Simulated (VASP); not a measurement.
Wanted: the native input for a VASP 6.6.1 run.

```
Task                   : single point
Functional             : r2SCAN
Potentials or basis    : VASP PAW PBE potentials, release 64 (Si)
Cutoff                 : 520 eV
k mesh                 : 10 × 10 × 10
Occupations            : gaussian, width 0.05 eV
Spin                   : no spin polarisation
Dipole correction      : no
Further INCAR settings : ALGO = Normal; EDIFF = 1e-06; NBANDS = 11
```

Si:

```xyz
2
Lattice="0.0000 2.7155 2.9191 2.7155 0.0000 2.9191 2.7155 2.7155 0.0000" Properties=species:S:1:pos:R:3 pbc="T T T"
Si    2.7155    2.7155    2.9191
Si    4.0732    4.0732    4.3787
```

This cell differs from its parent crystal: strain +0.0750 x Voigt [0, 0, 1, 0, 0, 0].

These files were run (other wordings do the same):

POSCAR

```
Si
1.0
    0.0000000000      2.7154700000      2.9191302500
    2.7154700000      0.0000000000      2.9191302500
    2.7154700000      2.7154700000      0.0000000000
Si
2
Direct
    0.5000000000      0.5000000000      0.5000000000
    0.7500000000      0.7500000000      0.7500000000
```

INCAR.step1

```
  PREC = Accurate
  ENCUT = 520
  ISMEAR = 0
  SIGMA = 0.05
  LREAL = False
  LASPH = True
  NELM = 60
  NBANDS = 11
  GGA = PE
  ALGO = Normal
  EDIFF = 1E-4
  LWAVE = True
  LCHARG = False
```

INCAR.step2

```
  PREC = Accurate
  ENCUT = 520
  EDIFF = 1E-6
  ISMEAR = 0
  SIGMA = 0.05
  LREAL = False
  LASPH = True
  NELM = 60
  ALGO = Normal
  ISIF = 2
  LWAVE = False
  LCHARG = True
  METAGGA = R2SCAN
  LMIXTAU = True
  LELF = True
  LVHAR = True
  NBANDS = 11
  ISTART = 1
```

KPOINTS

```
Automatic mesh
0
Gamma
  10 10 10
```

Potentials or basis: VASP PAW PBE potentials, release 64 (Si).

Command:

```bash
$ cat potpaw_PBE.64/Si/POTCAR > POTCAR
$ cp INCAR.step1 INCAR
$ mpirun -np 1 vasp_std > vasp.out
$ cp INCAR.step2 INCAR
$ mpirun -np 1 vasp_std > vasp.out
```

It gave:

| Quantity | Value |
| --- | --- |
| Pressure | -5.8 GPa |
| Band gap on the k mesh | 0.49 eV, indirect (least direct gap 2.27 eV) |

Caveat: the cell differs from its parent crystal (strain +0.0750 x Voigt [0, 0, 1, 0, 0, 0]); the PAW data sets were made with another functional, which shifts forces and pressure a little.

It took 110 s on 1 thread of Intel(R) Xeon(R) 6975P-C (Granite Rapids), with other jobs on the host, peak memory 0.18 GiB.
